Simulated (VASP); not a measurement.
Wanted: the native input for a VASP 6.6.1 run.

```
Task                   : single point
Functional             : PBEsol
Potentials or basis    : VASP PAW PBE potentials, release 64 (Cd, Ag)
Cutoff                 : 520 eV
k mesh                 : 12 × 12 × 12
Occupations            : gaussian, width 0.1 eV
Spin                   : no spin polarisation
Dipole correction      : no
Further INCAR settings : ALGO = Normal; EDIFF = 1e-06; NBANDS = 18
```

The structure of CdAg lies in POSCAR:

```
CdAg
1.0
    3.3097471975      0.0000000000      0.0000000000
    0.0000000000      3.3097471975      0.0000000000
    0.0000000000      0.0000000000      3.3097471975
Cd Ag
1 1
Direct
    0.5000000000      0.5000000000      0.5000000000
    0.0000000000      0.0000000000      0.0000000000
```

The input as run:

INCAR

```
PREC = Accurate
ENCUT = 520
EDIFF = 1E-6
ISMEAR = 0
SIGMA = 0.1
LREAL = F
LASPH = T
NELM = 100
ALGO = Normal
ISIF = 2
LWAVE = F
LCHARG = F
GGA = PS
NBANDS = 18
```

KPOINTS

```
regular mesh
0
Gamma
  12 12 12
```

Potentials or basis: VASP PAW PBE potentials, release 64 (Cd, Ag).

Run with:

```bash
$ cat potpaw_PBE.64/Cd/POTCAR potpaw_PBE.64/Ag/POTCAR > POTCAR
$ mpirun -np 1 vasp_std > vasp.out
```

Results of the run:

* Pressure: 0.4 GPa
* Band gap on the k mesh: zero (an odd number of electrons rules out a gap without spin polarisation)

Caveat: the PAW data sets were made with another functional, which shifts forces and pressure a little.

It took 30 s on 1 thread of Intel(R) Xeon(R) Platinum 8488C (Sapphire Rapids), on a shared host, peak memory 0.19 GiB.
